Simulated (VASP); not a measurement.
# CdSe (Cadmoselite): structure and properties in VASP, part 5 of 7

How well does LDA reproduce what experiment finds for CdSe (Cadmoselite)? The cell is relaxed first, and properties follow on it. The start is a cell from a database of measured crystal structures.

VASP 6.6.1, plane waves and PAW; the level of theory is named at each step.

So far, gap on the k-mesh (eV): step 2 (relaxing cell and atoms (LDA)) 0.487; step 3 (second relaxation) 0.490; step 6 (density of states (LDA)) 0.491; step 7 (vibrations at Γ (LDA)) 0.490. The relaxed cell has a = 4.250, c = 6.942 Å (conventional setting).

The database entry behind the starting cell differs from later determinations by our own check (inner coordinate of an old entry), so it need not match the best structure at ambient conditions.

## Step 8: Independent-particle dielectric function (LDA)

Level of this step: LDA; plane waves and PAW (Cd, Se) (VASP).

LOPTICS sums transitions from filled to empty bands. The mesh is finer than in the run before. NBANDS is raised for it.

INCAR reads:

```
SYSTEM = CdSe
PREC = Accurate
ENCUT = 400
EDIFF = 1E-06
NELM = 100
ISMEAR = 0
SIGMA = 0.05
LREAL = .FALSE.
ALGO = Normal
GGA = CA
NBANDS = 50
LORBIT = 11
LWAVE = .FALSE.
LCHARG = .FALSE.
KPAR = 4
LOPTICS = .TRUE.
NEDOS = 1500
CSHIFT = 0.1
```

POSCAR reads:

```
CdSe
1.0
    4.2498100725      0.0000000000      0.0000000000
   -2.1249050362      3.6804434841      0.0000000000
    0.0000000000      0.0000000000      6.9423871067
Cd Se
2 2
Direct
    0.3333333333      0.6666666667      0.0048321172
    0.6666666667      0.3333333333      0.5048321172
    0.3333333333      0.6666666667      0.3801678828
    0.6666666667      0.3333333333      0.8801678828
```

KPOINTS reads:

```
Automatic mesh
0
Gamma
9 9 5
0 0 0
```

The projector-augmented-wave data sets are Cd and Se (LDA family, release 64).

Started as:

```
mpirun -np 4 vasp_std
```

What it wrote:

```text
[... set-up lines as in an earlier step ...]
 entering main loop
       N       E                     dE             d eps       ncg     rms          rms(c)
DAV:   1     0.243347373153E+03    0.24335E+03   -0.13319E+04  3624   0.532E+02
DAV:   2    -0.155822837497E+01   -0.24491E+03   -0.22426E+03  4076   0.180E+02
DAV:   3    -0.141950948275E+02   -0.12637E+02   -0.12528E+02  4372   0.436E+01
DAV:   4    -0.142585211354E+02   -0.63426E-01   -0.63413E-01  4120   0.317E+00
DAV:   5    -0.142588190182E+02   -0.29788E-03   -0.29788E-03  4252   0.187E-01    0.957E+00
DAV:   6    -0.135751421871E+02    0.68368E+00   -0.36457E-01  4348   0.596E+00    0.747E+00
DAV:   7    -0.135210858511E+02    0.54056E-01   -0.25020E-01  4150   0.175E+00    0.242E+00
DAV:   8    -0.135148183560E+02    0.62675E-02   -0.30543E-02  4042   0.111E+00    0.334E-01
DAV:   9    -0.135142628947E+02    0.55546E-03   -0.29778E-03  4154   0.336E-01    0.786E-02
DAV:  10    -0.135142413162E+02    0.21579E-04   -0.19277E-04  4194   0.917E-02    0.511E-02
DAV:  11    -0.135142490878E+02   -0.77717E-05   -0.32978E-05  4130   0.228E-02    0.155E-02
DAV:  12    -0.135142493363E+02   -0.24844E-06   -0.92911E-07  3108   0.701E-03
   1 F= -.13514249E+02 E0= -.13514249E+02  d E =-.340291E-11
 optical routines
 imaginary and real dielectric function
 recalculating local potential from charge density
 direction            1
 direction            2
 direction            3
```

Elapsed: 12 s, on 4 MPI ranks of Intel Xeon 6975P-C (Granite Rapids), shared host; peak memory 1.2 GiB; 42 s of CPU time.

From OUTCAR (step 8):

```text
   k-points           NKPTS =     36   k-points in BZ     NKDIM =     36   number of bands    NBANDS=     50

   NELECT =      36.0000    total number of electrons

 E-fermi :   1.3252

 k-point     1 :       0.0000    0.0000    0.0000
  band No.  band energies     occupation
    ...
     14       0.2845      2.00000
     15       0.2845      2.00000
     16       1.0522      2.00000
     17       1.1159      2.00000
     18       1.1159      2.00000
     19       1.6076      0.00000
     20       3.1638      0.00000
     21       6.8315      0.00000
     22       6.8315      0.00000
     23       7.1085      0.00000
    ...

  Total        0.0165956      0.0165956      0.0470635      0.0000000     -0.0000000     -0.0000000
  in kB        0.2448646      0.2448646      0.6944105      0.0000000     -0.0000000     -0.0000000
  external PRESSURE =       0.3947132 kB  Pullay stress =       0.0000000 kB

 POSITION                                       TOTAL-FORCE (eV/Angst)
 -----------------------------------------------------------------------------------
     -0.00000      2.45363      0.03355        -0.000000      0.000000     -0.001882
      2.12491      1.22681      3.50474         0.000000     -0.000000     -0.001882
     -0.00000      2.45363      2.63927        -0.000000     -0.000000      0.001882
      2.12491      1.22681      6.11047        -0.000000      0.000000      0.001882
 -----------------------------------------------------------------------------------
    total drift:                                0.000000      0.000000      0.000202

  FREE ENERGIE OF THE ION-ELECTRON SYSTEM (eV)
  ---------------------------------------------------
  free  energy   TOTEN  =       -13.5142493363 eV

  energy  without entropy=      -13.5142493363  energy(sigma->0) =      -13.51424934

 plasma frequency squared (from intraband transitions) (eV^2)
  --------------------------------------------------------------------------------------
       0.000       0.000       0.000
       0.000       0.000       0.000
       0.000       0.000       0.000

[... 9 parts as in an earlier step ...]

[... 7 further parts left out ...]
```

With so small a gap the low-energy part of the spectrum hangs on the few k-points near the gap and is not converged. These are independent-particle spectra without excitons or local fields, and fine structure depends on the mesh and on CSHIFT.

This step gave:

```yaml
bands: 50
irreducible_k_points: 36
fermi_energy: 1.325 eV
pressure: 0.03947 GPa
gap_on_the_k_mesh: 0.4917 eV
least_direct_gap_on_the_k_mesh: 0.4917 eV
```

The imaginary dielectric function has structure finer than the step of the table below, so its rows give means over 1 eV, whole bins alone (the curve runs from 0 to 25.0 eV). Peaks (eV: height): xx 0.5: 11.1, 1.5: 4.41, 2.9: 6.00, 3.7: 9.37, 4.6: 10.4, 5.1: 8.28, 5.9: 10.6; zz 0.5: 9.88, 1.5: 5.45, 3.6: 9.70, 4.1: 13.1, 4.6: 12.3, 6.2: 9.76, 7.5: 7.49.

Imaginary dielectric function against photon energy; means over each step:

```tsv
photon energy (eV)	xx	zz
1	2.51	2.70
2	2.28	2.39
3	4.14	3.54
4	7.59	9.81
5	7.28	6.55
6	8.65	8.28
7	6.64	6.59
8	4.20	4.03
9	2.29	2.34
10	1.58	1.61
11	1.39	1.29
12	0.892	0.922
13	0.800	0.794
14	0.843	0.903
15	0.671	0.672
16	0.582	0.571
17	0.504	0.463
18	0.470	0.404
19	0.429	0.426
20	0.417	0.447
21	0.438	0.472
22	0.372	0.384
23	0.302	0.288
24	0.305	0.293
```

Real dielectric function against photon energy:

```tsv
photon energy (eV)	xx	zz
0	12.6	11.6
1	7.09	6.95
2	9.03	8.05
3	6.84	8.07
4	5.63	9.12
5	4.03	3.27
6	1.56	2.83
7	-2.10	-1.61
8	-2.88	-2.80
9	-1.82	-1.38
10	-1.07	-1.21
11	-0.896	-0.909
12	-0.512	-0.421
13	-0.119	-0.266
14	-0.0329	0.0275
15	0.0566	-0.0356
16	0.0643	-0.0219
17	0.305	0.288
18	0.255	0.294
19	0.426	0.420
20	0.402	0.435
21	0.434	0.430
22	0.411	0.374
23	0.443	0.434
24	0.451	0.460
```

The mean of ε2 over directions passes 5 % of its top at 0.18 eV, against a least direct gap of 0.49 eV on this mesh; what lies under the gap is the tail of the broadening by CSHIFT.

## Step 9: Band structure (LDA + SOC)

This step: LDA, spin-orbit coupling; plane waves and PAW (Cd, Se) (VASP 6.6.1).

Levels along the symmetry lines show where the bands peak and cross; KPOINTS_OPT computes them in the converged potential. Spin-orbit coupling needs spinors and the noncollinear program, where each band holds one electron.

INCAR reads:

```
SYSTEM = CdSe
PREC = Accurate
ENCUT = 400
EDIFF = 1E-06
NELM = 100
ISMEAR = 0
SIGMA = 0.05
LREAL = .FALSE.
ALGO = Normal
GGA = CA
LNONCOLLINEAR = .TRUE.
MAGMOM = 0 0 0 0 0 0 0 0 0 0 0 0
NBANDS = 48
GGA_COMPAT = .FALSE.
LASPH = .TRUE.
LSORBIT = .TRUE.
LORBIT = 11
LWAVE = .FALSE.
LCHARG = .FALSE.
KPAR = 4
```

POSCAR is that of step 8.

KPOINTS reads:

```
Automatic mesh
0
Gamma
5 5 3
0 0 0
```

KPOINTS_OPT reads:

```
Line mode
16
Line-mode
Reciprocal
  0.00000000   0.00000000   0.00000000 GAMMA
  0.50000000   0.00000000   0.00000000 M

  0.50000000   0.00000000   0.00000000 M
  0.33333333   0.33333333   0.00000000 K

  0.33333333   0.33333333   0.00000000 K
  0.00000000   0.00000000   0.00000000 GAMMA

  0.00000000   0.00000000   0.00000000 GAMMA
  0.00000000   0.00000000   0.50000000 A

  0.00000000   0.00000000   0.50000000 A
  0.50000000   0.00000000   0.50000000 L

  0.50000000   0.00000000   0.50000000 L
  0.33333333   0.33333333   0.50000000 H

  0.33333333   0.33333333   0.50000000 H
  0.00000000   0.00000000   0.50000000 A

  0.50000000   0.00000000   0.50000000 L
  0.50000000   0.00000000   0.00000000 M

  0.33333333   0.33333333   0.00000000 K
  0.33333333   0.33333333   0.50000000 H
```

Started as:

```
mpirun -np 4 vasp_ncl
```

What it wrote:

```text
[... set-up lines as in an earlier step ...]
 entering main loop
       N       E                     dE             d eps       ncg     rms          rms(c)
DAV:   1     0.219892889078E+03    0.21989E+03   -0.14824E+04  1456   0.111E+03
DAV:   2    -0.112705670841E+01   -0.22102E+03   -0.21366E+03  1632   0.313E+02
DAV:   3    -0.142192366860E+02   -0.13092E+02   -0.13019E+02  1720   0.762E+01
DAV:   4    -0.143488883320E+02   -0.12965E+00   -0.12957E+00  1592   0.710E+00
DAV:   5    -0.143500519558E+02   -0.11636E-02   -0.11634E-02  1712   0.593E-01    0.980E+00
DAV:   6    -0.136509892088E+02    0.69906E+00   -0.13218E+00  1760   0.126E+01    0.746E+00
DAV:   7    -0.136076797871E+02    0.43309E-01   -0.58064E-01  1608   0.423E+00    0.261E+00
DAV:   8    -0.135975866384E+02    0.10093E-01   -0.76615E-02  1536   0.293E+00    0.768E-01
DAV:   9    -0.135971438830E+02    0.44276E-03   -0.48282E-03  1640   0.628E-01    0.216E-01
DAV:  10    -0.135969616945E+02    0.18219E-03   -0.17130E-03  1520   0.472E-01    0.649E-02
DAV:  11    -0.135969299693E+02    0.31725E-04   -0.44238E-04  1632   0.267E-01    0.526E-02
DAV:  12    -0.135969265794E+02    0.33898E-05   -0.29033E-05  1616   0.412E-02    0.932E-03
DAV:  13    -0.135969243794E+02    0.22000E-05   -0.13156E-05  1592   0.312E-02    0.520E-03
DAV:  14    -0.135969245430E+02   -0.16364E-06   -0.13693E-06  1232   0.839E-03
   1 F= -.13596925E+02 E0= -.13596925E+02  d E =-.120363E-08  mag=    -0.0000     0.0000     0.0000
 Start KPOINTS_OPT (optional k-point list driver)
k-point batch [1-15\144]
       N       E                     dE             ncg
DAV:   1     0.738062807896E+03   -0.43997E+04     1440
DAV:   2    -0.262143901318E+04   -0.33595E+04     1656
DAV:   3    -0.281350432433E+04   -0.19207E+03     1696
DAV:   4    -0.281554261924E+04   -0.20383E+01     1640
DAV:   5    -0.281556517603E+04   -0.22557E-01     1648
DAV:   6    -0.281556569936E+04   -0.52333E-03     1656
DAV:   7    -0.281556570994E+04   -0.10589E-04     1448
DAV:   8    -0.281556571027E+04   -0.32804E-06     1128
[...]
k-point batch [136-144\144]
       N       E                     dE             ncg
DAV:   1     0.613622358200E+04   -0.86106E+04      864
DAV:   2     0.419413497800E+04   -0.19421E+04      968
DAV:   3     0.409073931835E+04   -0.10340E+03     1040
DAV:   4     0.408984645995E+04   -0.89286E+00      880
DAV:   5     0.408984046924E+04   -0.59907E-02     1000
DAV:   6     0.408984040291E+04   -0.66330E-04      944
DAV:   7     0.408984040187E+04   -0.10433E-05      760
DAV:   8     0.408984040183E+04   -0.39933E-07      624
```

Wall time 80 s (4 MPI ranks); peak memory 1.5 GiB; 4.7 min of CPU time.

From OUTCAR (step 9):

```text
   k-points           NKPTS =     15   k-points in BZ     NKDIM =     15   number of bands    NBANDS=     48

   NELECT =      36.0000    total number of electrons

 E-fermi :   1.4282

 k-point     1 :       0.0000    0.0000    0.0000
  band No.  band energies     occupation
    ...
     32       0.8514      1.00000
     33       1.2063      1.00000
     34       1.2063      1.00000
     35       1.2455      1.00000
     36       1.2455      1.00000
     37       1.6109      0.00000
     38       1.6109      0.00000
     39       3.1629      0.00000
     40       3.1629      0.00000
     41       6.6150      0.00000
    ...

  Total        0.0340247      0.0340247      0.0020530      0.0000000      0.0000000      0.0000000
  in kB        0.5020261      0.5020261      0.0302921      0.0000000      0.0000000      0.0000000
  external PRESSURE =       0.3447814 kB  Pullay stress =       0.0000000 kB

 POSITION                                       TOTAL-FORCE (eV/Angst)
 -----------------------------------------------------------------------------------
     -0.00000      2.45363      0.03355        -0.000000      0.000000      0.002739
      2.12491      1.22681      3.50474         0.000000     -0.000000      0.002739
     -0.00000      2.45363      2.63927         0.000000      0.000000     -0.002739
      2.12491      1.22681      6.11047        -0.000000     -0.000000     -0.002739
 -----------------------------------------------------------------------------------
    total drift:                               -0.000000      0.000000      0.000274

  FREE ENERGIE OF THE ION-ELECTRON SYSTEM (eV)
  ---------------------------------------------------
  free  energy   TOTEN  =       -13.5969245430 eV

  energy  without entropy=      -13.5969245418  energy(sigma->0) =      -13.59692454

 Spin-Orbit-Coupling matrix elements
 Ion:    1  E_soc:     -0.0621780
 Ion:    2  E_soc:     -0.0621780
 Ion:    3  E_soc:     -0.0415154
 Ion:    4  E_soc:     -0.0415154

 magnetization (x)
# of ion       s       p       d       tot
------------------------------------------
    1        0.000   0.000   0.000   0.000
    2       -0.000   0.000  -0.000  -0.000
    3        0.000  -0.000   0.000  -0.000
    4       -0.000   0.000  -0.000   0.000
--------------------------------------------------
tot         -0.000   0.000  -0.000  -0.000

 magnetization (y)
# of ion       s       p       d       tot
------------------------------------------
    1        0.000   0.000   0.000   0.000
    2        0.000   0.000   0.000   0.000
    3        0.000   0.000   0.000   0.000
    4        0.000   0.000   0.000   0.000
--------------------------------------------------
tot          0.000   0.000   0.000   0.000

 magnetization (z)
# of ion       s       p       d       tot
------------------------------------------
    1       -0.000  -0.000   0.000  -0.000
    2       -0.000  -0.000   0.000  -0.000
    3        0.000  -0.000  -0.000  -0.000
    4        0.000   0.000   0.000   0.000
--------------------------------------------------
tot         -0.000  -0.000  -0.000  -0.000

[... 7 parts as in an earlier step ...]

[... 9 further parts left out ...]
```

LASPH is switched on together with spin-orbit coupling, so the change from the scalar run holds both.

Numbers from this step:

```yaml
scf_cycles: 14
bands: 48
irreducible_k_points: 15
free_energy_toten: -13.60 eV
fermi_energy: 1.428 eV
pressure: 0.03448 GPa
least_gap_on_mesh_and_path: 0.3654 eV
least_direct_gap_on_mesh_and_path: 0.3654 eV
```

On-site spin-orbit energy by atom:

```tsv
atom	on-site spin-orbit energy (eV)
Cd1	-0.0622
Cd2	-0.0622
Se3	-0.0415
Se4	-0.0415
```

The electronic bands at the labelled points (eV, zero at the valence-band top; v1 is the highest filled band, c1 the lowest empty one):

```tsv
point	v4	v3	v2	v1	c1	c2	c3	c4
Γ	-0.04	-0.04	0.00	0.00	0.37	0.37	1.92	1.92
0.53 of the way	-0.83	-0.81	-0.55	-0.53	2.46	2.48	3.21	3.23
M	-1.62	-1.62	-0.93	-0.93	2.96	2.96	3.04	3.04
0.53 of the way	-1.83	-1.76	-1.55	-1.49	3.78	3.83	4.12	4.14
K	-2.20	-2.18	-1.92	-1.92	3.81	3.81	4.51	4.70
0.47 of the way	-1.06	-1.06	-0.86	-0.83	2.99	3.00	4.01	4.08
Γ	-0.04	-0.04	0.00	0.00	0.37	0.37	1.92	1.92
0.53 of the way	-0.39	-0.39	-0.15	-0.15	1.57	1.57	2.03	2.03
A	-0.44	-0.44	-0.44	-0.44	2.12	2.12	2.12	2.12
0.53 of the way	-1.16	-1.16	-1.15	-1.15	3.08	3.08	3.10	3.10
L	-1.52	-1.52	-1.52	-1.52	2.62	2.62	2.62	2.62
0.47 of the way	-1.46	-1.46	-1.39	-1.39	3.09	3.09	3.16	3.16
H	-1.39	-1.39	-1.33	-1.33	3.47	3.47	3.54	3.54
0.53 of the way	-1.40	-1.40	-1.33	-1.33	3.44	3.44	3.52	3.52
A	-0.44	-0.44	-0.44	-0.44	2.12	2.12	2.12	2.12
jump to L	-1.52	-1.52	-1.52	-1.52	2.62	2.62	2.62	2.62
0.47 of the way	-1.41	-1.41	-1.14	-1.14	2.45	2.45	3.05	3.05
M	-1.62	-1.62	-0.93	-0.93	2.96	2.96	3.04	3.04
jump to K	-2.20	-2.18	-1.92	-1.92	3.81	3.81	4.51	4.70
0.47 of the way	-1.84	-1.83	-1.77	-1.77	4.06	4.17	4.20	4.20
H	-1.39	-1.39	-1.33	-1.33	3.47	3.47	3.54	3.54
```

Of the projections kept (Cd, Se), the largest for each band there; the rest of the weight can lie on other orbitals:

```tsv
point	v4	v3	v2	v1	c1	c2	c3	c4
Γ	Se 0.81	Se 0.81	Se 0.81	Se 0.81	Cd 0.56	Cd 0.56	Cd 0.66	Cd 0.66
M	Se 0.74	Se 0.74	Se 0.79	Se 0.79	Cd 0.57	Cd 0.57	Cd 0.63	Cd 0.63
K	Se 0.73	Se 0.73	Se 0.74	Se 0.74	Cd 0.64	Cd 0.64	Se 0.57	Se 0.59
Γ	Se 0.81	Se 0.81	Se 0.81	Se 0.81	Cd 0.56	Cd 0.56	Cd 0.66	Cd 0.66
A	Se 0.80	Se 0.80	Se 0.80	Se 0.80	Cd 0.52	Cd 0.52	Cd 0.52	Cd 0.52
L	Se 0.77	Se 0.77	Se 0.77	Se 0.77	Cd 0.63	Cd 0.63	Cd 0.63	Cd 0.63
```

The gap moves by -0.12 eV against LDA, which ran on another mesh.

## Step 10: A semilocal run for the hybrid's start

This step: LDA; plane waves and PAW (Cd, Se) (VASP 6.6.1).

A hybrid converges badly from random orbitals, so a cheap semilocal run writes a WAVECAR on the same mesh first.

INCAR reads:

```
SYSTEM = CdSe
PREC = Accurate
ENCUT = 400
EDIFF = 1E-05
NELM = 100
ISMEAR = 0
SIGMA = 0.05
LREAL = .FALSE.
ALGO = Normal
GGA = CA
NBANDS = 24
LORBIT = 11
LWAVE = .TRUE.
LCHARG = .FALSE.
KPAR = 4
```

POSCAR is that of step 9.

KPOINTS reads:

```
Automatic mesh
0
Gamma
4 4 2
0 0 0
```

Started as:

```
mpirun -np 4 vasp_std
```

What it wrote:

```text
[... set-up lines as in an earlier step ...]
 entering main loop
       N       E                     dE             d eps       ncg     rms          rms(c)
DAV:   1     0.210621464120E+03    0.21062E+03   -0.14959E+04   384   0.110E+03
DAV:   2    -0.395869608342E+01   -0.21458E+03   -0.21000E+03   448   0.305E+02
DAV:   3    -0.141483298680E+02   -0.10190E+02   -0.10165E+02   456   0.692E+01
DAV:   4    -0.142156476540E+02   -0.67318E-01   -0.67311E-01   424   0.538E+00
DAV:   5    -0.142161566666E+02   -0.50901E-03   -0.50899E-03   480   0.418E-01    0.960E+00
DAV:   6    -0.135087551578E+02    0.70740E+00   -0.13984E+00   496   0.124E+01    0.737E+00
DAV:   7    -0.134595465999E+02    0.49209E-01   -0.53982E-01   440   0.403E+00    0.251E+00
DAV:   8    -0.134507516278E+02    0.87950E-02   -0.72301E-02   400   0.285E+00    0.380E-01
DAV:   9    -0.134500933040E+02    0.65832E-03   -0.88089E-03   456   0.117E+00    0.118E-01
DAV:  10    -0.134499778767E+02    0.11543E-03   -0.72295E-04   464   0.330E-01    0.486E-02
DAV:  11    -0.134499918331E+02   -0.13956E-04   -0.78844E-05   440   0.633E-02    0.133E-02
DAV:  12    -0.134499903433E+02    0.14898E-05   -0.23154E-05   296   0.576E-02
   1 F= -.13449990E+02 E0= -.13449990E+02  d E =-.703884E-12
 writing wavefunctions
```

Run time: 2.4 s. Hardware: 4 MPI ranks; peak memory 0.59 GiB.

OUTCAR, selected parts (step 10):

```text
   k-points           NKPTS =      8   k-points in BZ     NKDIM =      8   number of bands    NBANDS=     24

   NELECT =      36.0000    total number of electrons

 E-fermi :   1.3663

 k-point     1 :       0.0000    0.0000    0.0000
  band No.  band energies     occupation
    ...
     14       0.3007      2.00000
     15       0.3007      2.00000
     16       1.0682      2.00000
     17       1.1335      2.00000
     18       1.1335      2.00000
     19       1.6134      0.00000
     20       3.1654      0.00000
     21       6.8344      0.00000
     22       6.8344      0.00000
     23       7.1116      0.00000
    ...

  Total        0.1737018      0.1737018     -0.0600080      0.0000000      0.0000000     -0.0000000
  in kB        2.5629285      2.5629285     -0.8854034      0.0000000      0.0000000     -0.0000000
  external PRESSURE =       1.4134845 kB  Pullay stress =       0.0000000 kB

 POSITION                                       TOTAL-FORCE (eV/Angst)
 -----------------------------------------------------------------------------------
     -0.00000      2.45363      0.03355         0.000000      0.000000      0.016089
      2.12491      1.22681      3.50474        -0.000000      0.000000      0.016089
     -0.00000      2.45363      2.63927         0.000000      0.000000     -0.016089
      2.12491      1.22681      6.11047        -0.000000      0.000000     -0.016089
 -----------------------------------------------------------------------------------
    total drift:                                0.000000      0.000000      0.000404

  FREE ENERGIE OF THE ION-ELECTRON SYSTEM (eV)
  ---------------------------------------------------
  free  energy   TOTEN  =       -13.4499903433 eV

  energy  without entropy=      -13.4499903433  energy(sigma->0) =      -13.44999034

[... 7 parts as in an earlier step ...]

[... 9 further parts left out ...]
```

This step gave:

```
SCF cycles                     : 12
bands                          : 24
irreducible k-points           : 8
free energy (TOTEN)            : -13.45 eV
Fermi energy                   : 1.366 eV
pressure                       : 0.1413 GPa
gap on the k-mesh              : 0.4799 eV
least direct gap on the k-mesh : 0.4799 eV
```

The run ends at a pressure of 0.14 GPa, with forces up to 0.016 eV/Å.

[end of part 5 of 7]

[Lines on the potential files, build, host, timing and source positions are cut from VASP's logs without a mark.]

[Logs are printed without paths, hosts, clocks, repeated set-up lines and the standing remarks that a program may print on its own settings, such as how far it seeks lower states.]

[Hosts, paths, dates, database ids (printed as entryN), source tags and the programs' standing remarks are cut or masked in the printed files.]

[A measured line is paired with the nearest computed mode of its activity, which favours agreement.]

[In band tables of VASP the shares of atoms and orbitals are scaled to a sum of 1 inside the atoms' spheres.]
